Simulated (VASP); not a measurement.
# AlInSb2 (C2) in VASP: a series of runs

AlInSb2 is run at these levels: r2SCAN; tasks: single point.

Everything below comes from runs of VASP 6.6.1. Logs are shortened: lines on timing, memory, paths and dates and some standing lists are left out, and cuts for length are marked.

## 1. The cell of the first run

Symmetry: C2, No. 5, monoclinic system. Conventional cell: a = 6.361 Å, b = 6.361 Å, c = 6.358 Å, α = 90.00°, β = 90.00°, γ = 90.00°. Al (site symmetry 2) has 4 Sb at 2.64 to 2.75 Å within 3.5 Å. Within 3.7 Å of In (site symmetry 2) lie 4 Sb at 2.82 Å. Sb (site symmetry 1) has 2 Al at 2.64 to 2.75 Å and 2 In at 2.82 Å within 3.5 Å.

## 2. Single point, r2SCAN (atom 1 (Al) moved -0.100 Å along Cartesian [1 -1 0])

POSCAR reads:

```
AlInSb2
1.0
    4.4978524117      0.0000000000      0.0000000000
    0.0000000000      4.4978524117      0.0000000000
    0.0000000000      0.0000000000      6.3580304544
Al In Sb
1 1 2
Direct
   -0.0157209867      0.0157209867      0.0000000000
    0.5000000000      0.5000000000      0.5000000000
    0.0000000000      0.5000000000      0.2330317756
    0.5000000000      0.0000000000      0.7669682244
```

INCAR.step1 reads:

```
  PREC = Accurate
  ENCUT = 550
  ISMEAR = 0
  SIGMA = 0.05
  LREAL = F
  LASPH = T
  NELM = 120
  NBANDS = 21
  GGA = PE
  ALGO = Normal
  EDIFF = 1E-5
  LWAVE = T
  LCHARG = F
  GGA_COMPAT = F
```

INCAR.step2 reads:

```
  PREC = Accurate
  ENCUT = 550
  EDIFF = 1E-6
  ISMEAR = 0
  SIGMA = 0.05
  LREAL = F
  LASPH = T
  NELM = 120
  ALGO = Normal
  ISIF = 2
  LWAVE = F
  LCHARG = T
  METAGGA = R2SCAN
  LMIXTAU = T
  LELF = T
  LVHAR = T
  NBANDS = 21
  ISTART = 1
  GGA_COMPAT = F
```

KPOINTS reads:

```
Automatic mesh
0
Gamma
  6 6 4
```

Potentials or basis: VASP PAW PBE potentials, release 64 (Al, In_d, Sb).

Started as:

```console
$ cat potpaw_PBE.64/Al/POTCAR potpaw_PBE.64/In_d/POTCAR potpaw_PBE.64/Sb/POTCAR > POTCAR
$ cp INCAR.step1 INCAR
$ mpirun -np 1 vasp_std > vasp.out
$ cp INCAR.step2 INCAR
$ mpirun -np 1 vasp_std > vasp.out
```

OUTCAR:

```text
PREC = Accurate
   ENCUT = 550
   EDIFF = 1E-6
   ISMEAR = 0
   LREAL = F
   LASPH = T
   NELM = 120
   ISIF = 2
   METAGGA = R2SCAN
   ISTART = 1

 ion  position               nearest neighbor table
   1  0.984  0.016  0.000-   3 2.64   4 2.64   4 2.75   3 2.75
   2  0.500  0.500  0.500-   3 2.82   4 2.82   4 2.82   3 2.82
   3  0.000  0.500  0.233-   1 2.64   1 2.75   2 2.82   2 2.82
   4  0.500  0.000  0.767-   1 2.64   1 2.75   2 2.82   2 2.82

  LATTYP: Found a simple tetragonal cell.
 ALAT       =     4.4978524117
 C/A-ratio  =     1.4135702714

  Lattice vectors:

 A1 = (   4.4978524117,   0.0000000000,   0.0000000000)
 A2 = (   0.0000000000,   4.4978524117,   0.0000000000)
 A3 = (   0.0000000000,   0.0000000000,   6.3580304544)

Analysis of symmetry for initial positions (statically):
=====================================================================
 Subroutine PRICEL returns:
 Original cell was already a primitive cell.

 Routine SETGRP: Setting up the symmetry group for a
 simple tetragonal supercell.

 Subroutine GETGRP returns: Found  2 space group operations
 (whereof  2 operations were pure point group operations)
 out of a pool of 16 trial point group operations.

The static configuration has the point symmetry C_2 .

Analysis of symmetry for dynamics (positions and initial velocities):
=====================================================================
 Subroutine PRICEL returns:
 Original cell was already a primitive cell.

 Routine SETGRP: Setting up the symmetry group for a
 simple tetragonal supercell.

 Subroutine GETGRP returns: Found  2 space group operations
 (whereof  2 operations were pure point group operations)
 out of a pool of 16 trial point group operations.

The dynamic configuration has the point symmetry C_2 .

 Subroutine INISYM returns: Found  2 space group operations
 (whereof  2 operations are pure point group operations),
 and found     1 'primitive' translations

----------------------------------------------------------------------------------------

                                     Primitive cell

  volume of cell :     128.6273

  direct lattice vectors                    reciprocal lattice vectors
     4.497852412  0.000000000  0.000000000     0.222328327  0.000000000  0.000000000
     0.000000000  4.497852412  0.000000000     0.000000000  0.222328327  0.000000000
     0.000000000  0.000000000  6.358030454     0.000000000  0.000000000  0.157281411

  length of vectors
     4.497852412  4.497852412  6.358030454     0.222328327  0.222328327  0.157281411

  position of ions in fractional coordinates (direct lattice)
     0.984279013  0.015720987  0.000000000
     0.500000000  0.500000000  0.500000000
     0.000000000  0.500000000  0.233031776
     0.500000000  0.000000000  0.766968224

  ion indices of the primitive-cell ions
   primitive index   ion index
                 1           1
                 2           2
                 3           3
                 4           4

----------------------------------------------------------------------------------------

 KPOINTS: Automatic mesh

Automatic generation of k-mesh.
 Grid dimensions read from file:
 generate k-points for:    6    6    4

 Generating k-lattice:

  Cartesian coordinates                     Fractional coordinates (reciprocal lattice)
     0.037054721  0.000000000  0.000000000     0.166666667  0.000000000  0.000000000
     0.000000000  0.037054721  0.000000000     0.000000000  0.166666667  0.000000000
     0.000000000  0.000000000  0.039320353     0.000000000  0.000000000  0.250000000

  Length of vectors
     0.037054721  0.037054721  0.039320353

  Shift w.r.t. Gamma in fractional coordinates (k-lattice)
     0.000000000  0.000000000  0.000000000

 Subroutine IBZKPT returns following result:
 ===========================================

 Found     47 irreducible k-points:

 Following reciprocal coordinates:
            Coordinates               Weight
  0.000000  0.000000  0.000000      1.000000
  0.166667  0.000000  0.000000      4.000000
  0.333333  0.000000  0.000000      4.000000
  0.500000  0.000000  0.000000      2.000000
  0.166667  0.166667  0.000000      2.000000
 -0.166667  0.166667  0.000000      2.000000
[... 16 lines left out ...]
  0.333333  0.166667  0.250000      4.000000
 -0.166667  0.333333  0.250000      4.000000
 [... further k-points ...]
   k-points           NKPTS =     47   k-points in BZ     NKDIM =     47   number of bands    NBANDS=     21
   number of dos      NEDOS =    301   number of ions     NIONS =      4
   total plane-waves  NPLWV =  64800
   dimension x,y,z NGX =    36 NGY =   36 NGZ =   50
   dimension x,y,z NGXF=    72 NGYF=   72 NGZF=  100
   ions per type =               1   1   2
   NGX,Y,Z   is equivalent  to a cutoff of  13.31, 13.31, 13.07 a.u.
   NGXF,Y,Z  is equivalent  to a cutoff of  26.61, 26.61, 26.15 a.u.
 SYSTEM =  unknown system
   PREC   = accura    normal or accurate (medium, high low for compatibility)
   ISTART =      1    job   : 0-new  1-cont  2-samecut
   ICHARG =      0    charge: 1-file 2-atom 10-const
   ISPIN  =      1    spin polarized calculation?
   LNONCOLLINEAR =      F non collinear calculations
   LSORBIT =      F    spin-orbit coupling
   LASPH  =      T    aspherical Exc in radial PAW
   ENCUT  =  550.0 eV  40.42 Ry    6.36 a.u.   8.60  8.60 12.16*2*pi/ulx,y,z
   NELM   =    120;   NELMIN=  2; NELMDL=  0     # of ELM steps
   EDIFF  = 0.1E-05   stopping-criterion for ELM
   LREAL  =      F    real-space projection
   EDIFFG = 0.1E-04   stopping-criterion for IOM
   NSW    =      0    number of steps for IOM
   IBRION =     -1    ionic relax: 0-MD 1-quasi-New 2-CG
   NFREE  =      0    steps in history (QN), initial steepest desc. (CG)
   ISIF   =      2    stress and relaxation
   ISYM   =      2    0-nonsym 1-usesym 2-fastsym
   POTIM  = 0.5000    time-step for ionic-motion
   TEBEG  =    0.0;   TEEND  =   0.0 temperature during run
   PSTRESS=    0.0 pullay stress
   NELECT =      26.0000    total number of electrons
   NUPDOWN=      -1.0000    fix difference up-down
   EMIN   =  10.00;   EMAX   =-10.00  energy-range for DOS
   EFERMI =   0.00;   METHOD = LEGACY
   ISMEAR =     0;   SIGMA  =   0.05  broadening in eV -4-tet -1-fermi 0-gaus
   EFERMI_NEDOS =   21; number of points for ismear=-14 and -15
   IALGO  =     38    algorithm
   IMIX   =      4    mixing-type and parameters
     AMIX     =   0.40;   BMIX     =  1.00
     AMIX_MAG =   1.60;   BMIX_MAG =  1.00
  volume/ion in A,a.u.               =      32.16       217.00
  Fermi-wavevector in a.u.,A,eV,Ry     =   0.960775  1.815601 12.559378  0.923088
  Thomas-Fermi vector in A             =   2.090089
   LORBIT       =      0    0 simple, 1 ext, 2 COOP (PROOUT), +10 PAW based schemes
   METAGGA = R2SCAN    functional components
   LHFCALC =     F    Hartree Fock is set to
   AEXX    =    0.0000 exact exchange contribution
   IVDW    =     0    specifies the selected vdW correction
   LEPSILON=     F    determine dielectric tensor
   LRPA    =     F    only Hartree local field effects (RPA)
 non-spin polarized calculation
 Gauss-broadening in eV      SIGMA  =   0.05
  energy-cutoff  :      550.00
  volume of cell :      128.63
 maximum number of plane-waves:      3789
 NGX is ok and might be reduce to    36
   NGX = 17   NGY = 17   NGZ = 25

 number of electron      26.0000010 magnetization

 Free energy of the ion-electron system (eV)
  ---------------------------------------------------
  ext. energy  EPLUGINS =         0.00000000
  ---------------------------------------------------
  free energy    TOTEN  =       -81.63444309 eV

  energy without entropy =      -81.63444309  energy(sigma->0) =      -81.63444309

 E-fermi :   4.8881     XC(G=0):  -9.0794

 val. band max:        4.6524120832   @ k =   0.0000   0.0000   0.0000
 cond. band min:       5.5463307167   @ k =   0.0000   0.0000   0.0000
 fundamental gap:      0.8939186335
 Fermi energy:         4.8880589937

 k-point     1 :       0.0000    0.0000    0.0000
  band No.  band energies     occupation
      1     -10.3831      2.00000
      2     -10.3161      2.00000
      3     -10.3159      2.00000
      4     -10.2491      2.00000
      5     -10.2418      2.00000
      6      -6.4281      2.00000
[... 13 lines left out ...]
     20      11.1605      0.00000
     21      12.6213      0.00000

 k-point     2 :       0.1667    0.0000    0.0000
  band No.  band energies     occupation
      1     -10.3774      2.00000
      2     -10.3240      2.00000
      3     -10.3155      2.00000
      4     -10.2472      2.00000
      5     -10.2440      2.00000
      6      -6.2549      2.00000
[... 13 lines left out ...]
     20      11.5807      0.00000
     21      12.0002      0.00000

 k-point     3 :       0.3333    0.0000    0.0000
  band No.  band energies     occupation
      1     -10.3691      2.00000
      2     -10.3374      2.00000
      3     -10.3145      2.00000
      4     -10.2486      2.00000
      5     -10.2427      2.00000
      6      -5.7704      2.00000
[... 13 lines left out ...]
     20      10.6020      0.00000
     21      11.0600      0.00000

 k-point     4 :       0.5000    0.0000    0.0000
  band No.  band energies     occupation
      1     -10.3683      2.00000
      2     -10.3408      2.00000
      3     -10.3140      2.00000
      4     -10.2508      2.00000
      5     -10.2401      2.00000
      6      -5.1588      2.00000
[... 13 lines left out ...]
     20      10.0067      0.00000
     21      10.1153      0.00000

 k-point     5 :       0.1667    0.1667    0.0000
  band No.  band energies     occupation
      1     -10.3726      2.00000
      2     -10.3291      2.00000
      3     -10.3162      2.00000
      4     -10.2465      2.00000
      5     -10.2454      2.00000
      6      -6.0834      2.00000
[... 13 lines left out ...]
     20      10.7923      0.00000
     21      10.8635      0.00000
[... 382 lines left out ...]
     20       9.7716      0.00000
     21      11.3864      0.00000

 k-point    22 :      -0.1667   -0.1667    0.2500
  band No.  band energies     occupation
      1     -10.3734      2.00000
      2     -10.3294      2.00000
      3     -10.3164      2.00000
      4     -10.2465      2.00000
      5     -10.2449      2.00000
      6      -5.9118      2.00000
[... 13 lines left out ...]
     20       9.7597      0.00000
     21      11.4352      0.00000

 k-point    23 :       0.3333    0.1667    0.2500
  band No.  band energies     occupation
      1     -10.3675      2.00000
      2     -10.3412      2.00000
      3     -10.3128      2.00000
      4     -10.2512      2.00000
      5     -10.2411      2.00000
      6      -5.4504      2.00000
[... 13 lines left out ...]
     20      10.3203      0.00000
     21      11.0875      0.00000

 k-point    24 :      -0.1667    0.3333    0.2500
  band No.  band energies     occupation
      1     -10.3676      2.00000
      2     -10.3411      2.00000
      3     -10.3128      2.00000
      4     -10.2512      2.00000
      5     -10.2411      2.00000
      6      -5.4567      2.00000
[... 13 lines left out ...]
     20      10.2854      0.00000
     21      11.0252      0.00000

 [... further k-points ...]
[... 5 lines left out ...]
  --------------------------------------------------------------------------------------
  -------------------------------------------------------------------------------------
  Total        0.1362795      0.1362795      0.1601815      0.0519112      0.4778295      0.4778298
  in kB        1.6974934      1.6974934      1.9952163      0.6466041      5.9518296      5.9518335
  external PRESSURE =       1.7967344 kB  Pullay stress =       0.0000000 kB

 VOLUME and BASIS-vectors are now :
 -----------------------------------------------------------------------------
  energy-cutoff  :      550.00
  volume of cell :      128.63
      direct lattice vectors                 reciprocal lattice vectors
     4.497852412  0.000000000  0.000000000     0.222328327  0.000000000  0.000000000
     0.000000000  4.497852412  0.000000000     0.000000000  0.222328327  0.000000000
     0.000000000  0.000000000  6.358030454     0.000000000  0.000000000  0.157281411

 POSITION                                       TOTAL-FORCE (eV/Angst)
 -----------------------------------------------------------------------------------
      4.42714      0.07071      0.00000         0.506817     -0.506817      0.000000
      2.24893      2.24893      3.17902         0.040393     -0.040393      0.000000
      0.00000      2.24893      1.48162        -0.055334      0.491875      0.042115
      2.24893      0.00000      4.87641        -0.491875      0.055334     -0.042115
 -----------------------------------------------------------------------------------
    total drift:                               -0.000085      0.000085      0.000000

  FREE ENERGIE OF THE ION-ELECTRON SYSTEM (eV)
  ---------------------------------------------------
  free  energy   TOTEN  =       -81.6344430873 eV

  energy  without entropy=      -81.6344430873  energy(sigma->0) =      -81.63444309
```

Run time: 12 min. Hardware: 1 thread of Intel Xeon 8259CL, shared host; peak memory 0.36 GiB.

Results:

```yaml
Free_energy: -81.6344 eV
Pressure: 0.2 GPa
Largest_force: 0.717 eV/Å
Band_gap_on_the_k_mesh: 0.89 eV
```

Forces in eV/Å, atoms in the order of the input:
```
Al   0.507 -0.507  0.000
In   0.040 -0.040  0.000
Sb  -0.055  0.492  0.042
Sb  -0.492  0.055 -0.042
```

Stress tensor (GPa, compression positive):
```
0.17 0.06 0.60
0.06 0.17 0.60
0.60 0.60 0.20
```

Levels at points of the mesh, in eV from the valence-band top:
| k point | band 10 | band 11 | band 12 | band 13 | band 14 | band 15 | band 16 | band 17 |
| --- | --- | --- | --- | --- | --- | --- | --- | --- |
| (0.00, 0.00, 0.00) | -2.40 | -0.28 | -0.04 | 0.00 | 0.89 | 1.53 | 1.59 | 3.20 |
| (0.50, 0.00, 0.00) | -3.00 | -2.76 | -1.40 | -0.87 | 2.18 | 2.80 | 4.63 | 4.70 |
| (0.50, 0.50, 0.00) | -2.49 | -2.33 | -2.30 | -2.20 | 1.04 | 1.48 | 1.50 | 2.05 |
| (0.00, 0.00, 0.50) | -1.79 | -1.79 | -1.25 | -1.24 | 1.60 | 1.88 | 2.97 | 3.25 |
| (0.50, 0.00, 0.50) | -1.42 | -1.09 | -0.97 | -0.77 | 0.92 | 1.27 | 3.62 | 3.86 |
| (0.50, 0.50, 0.50) | -3.17 | -2.98 | -2.82 | -2.80 | 3.96 | 4.22 | 4.22 | 4.38 |

Caveat: the cell differs from its parent crystal (atom 1 (Al) moved -0.100 Å along Cartesian [1 -1 0]); the PAW data sets were made with another functional, which shifts forces and pressure a little; spin-orbit coupling is left out, which moves the levels of the heavy elements.

(Part 1 of 3 ends here.)
